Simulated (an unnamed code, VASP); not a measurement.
# AlRu in two plane-wave programs

Aim: how closely do two programs agree when they are given the same cell, functional and k mesh? The cell is taken from a series of runs on this material, whose earlier steps may have relaxed, scaled, displaced or heated it; both programs get it as it stands.

Calculated with the unnamed code; plane waves, with VASP 6.6.1 beside it; PBEsol.

### Step 1. The structure

It takes space group Pm-3m (No. 221, cubic). Conventional cell: a = 2.976 Å, b = 2.976 Å, c = 2.976 Å, α = 90.00°, β = 90.00°, γ = 90.00°. Al has 8 Ru at 2.58 Å nearest. Nearest to Ru lie 8 Al at 2.58 Å. Farther neighbours are not listed.

Coordinates:

```cif
data_structure
_symmetry_space_group_name_H-M 'Pm-3m'
_symmetry_Int_Tables_number 221
_cell_length_a 2.9760
_cell_length_b 2.9760
_cell_length_c 2.9760
_cell_angle_alpha 90.000
_cell_angle_beta 90.000
_cell_angle_gamma 90.000
_cell_volume 26.36
loop_
_atom_site_label
_atom_site_type_symbol
_atom_site_symmetry_multiplicity
_atom_site_Wyckoff_symbol
_atom_site_fract_x
_atom_site_fract_y
_atom_site_fract_z
_atom_site_occupancy
Al1 Al 1 a 0.00000 0.00000 0.00000 1
Ru1 Ru 1 b 0.50000 0.50000 0.50000 1
```

### Step 2. The unnamed code: zone-centre phonons, PBEsol

The unnamed code runs on its PAW soft_1 files.

Second derivatives magnify differences that forces hide, and they need a tight electronic threshold.

input.yaml reads:

```yaml
crystal:
  lattice:
    - [2.9760064514, 0.0, 0.0]
    - [0.0, 2.9760064514, 0.0]
    - [0.0, 0.0, 2.9760064514]
  atoms:
    - { symbol: Al, position: [0.0, 0.0, 0.0] }
    - { symbol: Ru, position: [0.5, 0.5, 0.5] }
kpoints:
  mp_grid: { grid: [16, 16, 16] }
hamiltonian:
  xc: pbesol
  pseudopotentials: { kind: paw, paw: { folder: soft_1 }, xc_functional: pbe }
scf:
  occupations: { method: methfessel_paxton, width: 0.2 }
output:
  eigenvalues: true
phonons:
  method: dfpt
  qmesh: [4, 4, 4]
  temperatures: { t_max: 1000, t_step: 50 }
  qpath:
    path:
      - [[0.0, 0.0, 0.0], [0.0, 0.5, 0.0], [0.5, 0.5, 0.0], [0.0, 0.0, 0.0], [0.5, 0.5, 0.5], [0.0, 0.5, 0.0]]
      - [[0.5, 0.5, 0.5], [0.5, 0.5, 0.0]]
    npoints: 10
```

Run with:

```console
$ dft run input.yaml --threads 4 --pin off --max-ram 10240MiB --backend cpu --events-out ev --progress --plain --runs-dir out
```

Numbers of over 12 decimals in the logs are rounded to 6 here.

Output:

```text
Engine: dft, aarch64-unknown-linux-gnu
Pseudopotentials: kind: paw
Pseudopotential: Al, paw, valence charge 3, recommended cutoff 420 eV (normal), soft_1/Al.paw
Pseudopotential: Ru, paw, valence charge 16, recommended cutoff 420 eV (normal), soft_1/Ru.paw
Functional definition: PBEsol
  exchange = pbesol_x
  correlation = pbesol_c
Crystal: 2 atoms, lattice volume = 26.357 Å³
Basis set: ecut = 420 eV, 485 PW (Γ), exchange–correlation on 40×40×40 points (8 copies of the dense FFT grid, shifted against one another)
Bands: 14, of which v1, the nominal top of the filled ones, is band 10 counted from 1 (9 counted from 0)
Symmetry: 48 space group operations
k-points: 165 of 4096
Non-local potential: Al, projectors of the file, l = 0: 2, l = 1: 2, l = 2: 1
Non-local potential: Ru, projectors of the file, l = 0: 3, l = 1: 2, l = 2: 2, l = 3: 1
PAW form: soft (Blöchl's): semilocal exchange-correlation on the pseudo side does not see the compensation charge
PAW frozen core: Al, regenerated for the run's functional, and the local potential with it (the file was generated under x = pbe(κ = 0.804, μ = 0.219515), c = pbe(β = 0.066725))
PAW frozen core: Ru, regenerated for the run's functional, and the local potential with it (the file was generated under x = pbe(κ = 0.804, μ = 0.219515), c = pbe(β = 0.066725))
PAW one-centre angular grid: Al, 110 points (default); XC on 64 Gauss nodes
PAW one-centre angular grid: Ru, 590 points (default); XC on 64 Gauss nodes
Initial density: superposition of atomic densities (chi_scale 0.1, normalization cell, long waves kept (reshape's long-wave potential 0.00 eV rms))
Initial wavefunctions: pseudopotential atomic-orbital guess
Functional: x = pbesol(κ = 0.804, μ = 0.123457), c = pbesol(β = 0.046)
SCF iter   1: F=—  HF=-6343.381167 eV  |F-HF|=—  |Δ(HF+E_count)|=         —  Δρ=1.17e-1  dr2=4.25e0  ethr=3.10e-3  ⟨swp⟩=4.8  Hψ=11137  notcnv=0
preconditioner: auto → none  [metal: Δε(μ)=0.024 eV  Ē_g=8.895 eV  σ=0.200 eV  W_gap=0.10  n_scr=6 (ndim 8)  ℏωp=24.0 eV  f_vac=0.000  D(μ)=1.40/eV (n_scr^D=18)  sad-step TF]
SCF iter   2: F=—  HF=-6342.718291 eV  |F-HF|=—  |Δ(HF+E_count)|=   6.63e-1  S|Δr|=    0.00e0  Δρ=6.94e-2  dr2=1.57e0  ethr=3.10e-3  ⟨swp⟩=2.9  Hψ=5354  notcnv=0  defer=16
SCF iter   3: F=—  HF=-6342.350076 eV  |F-HF|=—  |Δ(HF+E_count)|=   3.68e-1  S|Δr|=    0.00e0  Δρ=3.80e-3  dr2=3.52e-3  ethr=3.10e-3  ⟨swp⟩=2.2  Hψ=3894  notcnv=0  defer=16
SCF iter   4: F=—  HF=-6342.349549 eV  |F-HF|=—  |Δ(HF+E_count)|=   5.27e-4  S|Δr|=    0.00e0  Δρ=4.75e-4  dr2=1.21e-5  ethr=1.85e-5  ⟨swp⟩=1.7  Hψ=3936  notcnv=0  defer=16
SCF iter   5: F=—  HF=-6342.349561 eV  |F-HF|=—  |Δ(HF+E_count)|=   1.17e-5  S|Δr|=    0.00e0  Δρ=1.27e-4  dr2=3.29e-6  ethr=6.39e-8  ⟨swp⟩=2.0  Hψ=3851  notcnv=0  defer=16
SCF iter   6: F=—  HF=-6342.349561 eV  |F-HF|=—  |Δ(HF+E_count)|=   1.35e-7  S|Δr|=    0.00e0  Δρ=7.09e-6  dr2=1.22e-8  ethr=1.73e-8  ⟨swp⟩=2.7  Hψ=3714  notcnv=0  defer=16
SCF iter   7: F=—  HF=-6342.349559 eV  |F-HF|=—  |Δ(HF+E_count)|=   2.15e-6  S|Δr|=    0.00e0  Δρ=2.79e-7  dr2=6.46e-12  ethr=1.00e-12  ⟨swp⟩=4.9  Hψ=11552  notcnv=0
SCF iter   8: F=-6342.349559 eV  HF=-6342.349559 eV  |F-HF|=9.09e-13  |Δ(HF+E_count)|=  1.82e-12  S|Δr|=    0.00e0  Δρ=3.39e-8  dr2=1.43e-13  ethr=1.00e-12  ⟨swp⟩=3.0  Hψ=8398  notcnv=0
SCF 1 converged in 8 iterations: F = -6342.349559 eV  dr2 = 1.43e-13
  greatest PAW one-centre occupation: 1.000 electrons in one spin orbital (limit 2), on the Ru atom at site 1 (counted from 0), in its partial waves of l = 0
phonons: the bands overlap, so this run is a metal and interpolates without the dipole-dipole term. If the crystal is really an insulator or semiconductor, its LO-TO splitting is missing
NSCF: frozen V_eff on 165 k-points
NSCF: frozen V_eff on 405 k-points
DFPT response loops at q = (0, 0, 0) (fractional): preconditioner auto → Kerker (q_TF=auto, 2.583 Å⁻¹) (partly filled bands, converged f_vac=0.000); β = 1.00, the filter's whole step (`scf.mixing.beta` (0.50) is not read by the response loops under this deck's `scf.mixing.preconditioner`; to damp them name `kerker` or `kerker_dos`, under which they read `scf.mixing.beta`, and type it under 1.00, their step now; both keys bind the ground state too); Broyden in place of MSR1
NSCF: frozen V_eff on 2592 k-points
DFPT response loops at q = (0, 0, 0.25) (fractional): mixed as the last ones told, above
NSCF: frozen V_eff on 1458 k-points
DFPT response loops at q = (0, 0, -0.5) (fractional): mixed as the last ones told, above
NSCF: frozen V_eff on 4608 k-points
DFPT response loops at q = (0, 0.25, 0.25) (fractional): mixed as the last ones told, above
NSCF: frozen V_eff on 2592 k-points
DFPT response loops at q = (0, 0.25, -0.5) (fractional): mixed as the last ones told, above
NSCF: frozen V_eff on 1458 k-points
DFPT response loops at q = (0, -0.5, -0.5) (fractional): mixed as the last ones told, above
NSCF: frozen V_eff on 4352 k-points
DFPT response loops at q = (0.25, 0.25, 0.25) (fractional): mixed as the last ones told, above
NSCF: frozen V_eff on 4608 k-points
DFPT response loops at q = (0.25, 0.25, -0.5) (fractional): mixed as the last ones told, above
NSCF: frozen V_eff on 2592 k-points
DFPT response loops at q = (0.25, -0.5, -0.5) (fractional): mixed as the last ones told, above
NSCF: frozen V_eff on 810 k-points
DFPT response loops at q = (-0.5, -0.5, -0.5) (fractional): mixed as the last ones told, above
SCF converged after 8 iterations
Stability not checked: this state was not tested for a lower state beside it, because cold or Methfessel-Paxton smearing, or corrected tetrahedra, fill the levels in a way that the test cannot read (fill_not_monotonic; see scf.lower_state_search)
Free energy (F): -6342.349559 eV
Harris-Foulkes:  -6342.349559 eV  (|F-HF|=9.09e-13)
Internal energy: -6342.348261 eV  (E = F + TS)
E sigma→0 (E₀):  -6342.349234 eV
Entropy (-TS):   -0.001298 eV (-0.649 meV/atom)
Fermi energy:    16.200794 eV
--- Per-component energies (eV) ---
  E_band       = -118.623381
  E_kinetic    = 488.737185
  E_local      = -1797.495864  (includes V_loc(G=0)·N_el)
  E_nonlocal   = 427.511289
  E_hartree    = 651.041400
  E_xc         = -208.502340
  E_vxc        = -246.460350  (∫ρ·V_xc dr)
  E_paw        = -3898.636851  (= ΣΔE_a)
  E_vpaw       = -292.999107  (= ΣTr[D̂ρ^β])
  E_aug_tail   = 0.000651  (compensation charges beyond the density's cutoff)
  E_ewald      = -2005.276166
  E_core_change = 0.272436  (= ΣΔE_core)
  E_smearing   = -0.001298  (= −TS)
  E_closure    = -0.000000  (closes the sum)
  Σ components = -6342.349559   (vs F -6342.349559, Δ=0.00e0)
--- Band table (eV; the first three rows and the last of 165) ---
  k-point 0: bands = [... 6 lower, 12.5077, 16.3820, 16.3820, 16.3820, 22.3280, 22.3280, 22.3280, 27.2328]
  k-point 1: bands = [... 6 lower, 12.5360, 16.2838, 16.2838, 16.3916, 21.9482, 22.4826, 22.4826, 27.0538]
  k-point 2: bands = [... 6 lower, 12.6131, 16.0249, 16.0249, 16.4192, 21.0919, 22.9112, 22.9112, 26.5748]
  k-point 164: bands = [... 6 lower, 11.4700, 17.8493, 17.8493, 18.8853, 20.3198, 20.3198, 20.3198, 24.9045]
--- Phonons (Γ-DFPT): 2 representative perturbations + reference (Σ response iterations 6) ---
  ASR residual: 1.453e-5 → 0.000e0 eV/Å²; symmetrization residual: 2.676e-6 eV/Å²
  ASR residual per site (eV/Å²): 1.45e-5 8.44e-6
  Γ frequencies (cm⁻¹): 0.00 0.00 0.00 321.47 321.47 321.47
--- Phonons (arbitrary-q DFPT): 10 irreducible q on the 4×4×4 mesh ---
  q = [0.0000, 0.0000, 0.0000] (star 1, of the zone-centre solve; hermiticity 6.61e-7, symmetrization 1.63e-12): 0.00 0.00 0.00 321.47 321.47 321.47
  q = [0.0000, 0.0000, 0.2500] (star 6, 4 solved perturbations in 4032 linear systems a pass and spin channel, the states on 1296 of 4096 k-point pairs; hermiticity 9.01e-7, symmetrization 4.59e-13): 108.51 108.51 152.28 310.68 310.68 320.91
  q = [0.0000, 0.0000, -0.5000] (star 3, 4 solved perturbations in 2268 linear systems a pass and spin channel, the states on 729 of 4096 k-point pairs; hermiticity 3.28e-9, symmetrization 1.91e-9): 164.47 164.47 213.88 294.03 294.03 335.24
  q = [0.0000, 0.2500, 0.2500] (star 12, 4 solved perturbations in 7056 linear systems a pass and spin channel, the states on 2304 of 4096 k-point pairs; hermiticity 4.76e-7, symmetrization 8.54e-14): 92.84 140.10 182.84 302.33 318.37 335.05
  q = [0.0000, 0.2500, -0.5000] (star 12, 6 solved perturbations on 1296 of 4096 k-point pairs; hermiticity 6.70e-8, symmetrization 2.62e-8): 132.60 158.64 177.04 290.23 334.04 350.02
  q = [0.0000, -0.5000, -0.5000] (star 3, 4 solved perturbations in 2268 linear systems a pass and spin channel, the states on 729 of 4096 k-point pairs; hermiticity 4.18e-7, symmetrization 4.01e-12): 104.56 104.56 194.84 283.30 361.18 361.18
  q = [0.2500, 0.2500, 0.2500] (star 8, 2 solved perturbations on 2176 of 4096 k-point pairs; hermiticity 3.92e-7, symmetrization 2.23e-13): 140.02 140.02 177.47 322.55 328.11 328.11
  q = [0.2500, 0.2500, -0.5000] (star 12, 4 solved perturbations in 7056 linear systems a pass and spin channel, the states on 2304 of 4096 k-point pairs; hermiticity 3.47e-7, symmetrization 2.10e-8): 146.80 149.50 177.85 315.70 332.37 350.80
  q = [0.2500, -0.5000, -0.5000] (star 6, 4 solved perturbations in 4032 linear systems a pass and spin channel, the states on 1296 of 4096 k-point pairs; hermiticity 3.80e-7, symmetrization 1.01e-8): 149.80 149.80 191.69 314.91 353.12 353.12
  q = [-0.5000, -0.5000, -0.5000] (star 1, 2 solved perturbations on 405 of 4096 k-point pairs; hermiticity 7.20e-10, symmetrization 3.60e-10): 179.13 179.13 179.13 342.22 342.22 342.22
  sum rule: each row above includes the acoustic sum rule's correction from the zone centre's row sums; it moved no ω² by more than (0.38 cm⁻¹)²
  mesh force constants: q→R imaginary residual 2.99e-18; ASR residual 1.453e-5 → 0.000e0 eV/Å²; symmetrization residual 2.132e-14 eV/Å²
  interpolated dispersion: 62 rows × 6 modes
  density of states and harmonic sums: on the 24×24×24 q-mesh, interpolated from the force constants of a 4×4×4 supercell (no non-analytic term)
  largest difference from the sums on the solved wave vectors: F 1.16e-2 eV, S 1.56e-5 and C_V 4.02e-6 eV/K
  zero-point energy: 0.088275 eV/cell   skipped modes (ω ≤ 0): 3   left out of the sums: 3.62e-5 of the cell's modes: C_V's classical limit lies that fraction below 3 k_B per atom; for a crystal, a wire or a layer, F and S can be off by more, and a phonons.interpolated_qmesh denser along its periods is the remedy for the sampling
```

It took 4.4 min on 4 threads of Arm Neoverse V1, shared host; peak memory 2.1 GiB.

Reading the cycles: dr2 is the Hartree energy of the density residual (eV), the measure of convergence; HF is the Harris–Foulkes estimate of the energy, which meets the free energy F at convergence.

(Part 1 of 2 ends here.)

[Lines on the potential files, build, host, timing and source positions are cut from VASP's logs without a mark.]

[Logs are printed without paths, hosts, clocks, repeated set-up lines and the standing remarks that a program may print on its own settings, such as how far it seeks lower states.]

[Hosts, paths, dates, database ids (printed as entryN), source tags and the programs' standing remarks are cut or masked in the printed files.]

[VASP runs that did not converge can be left out without a line of their own.]
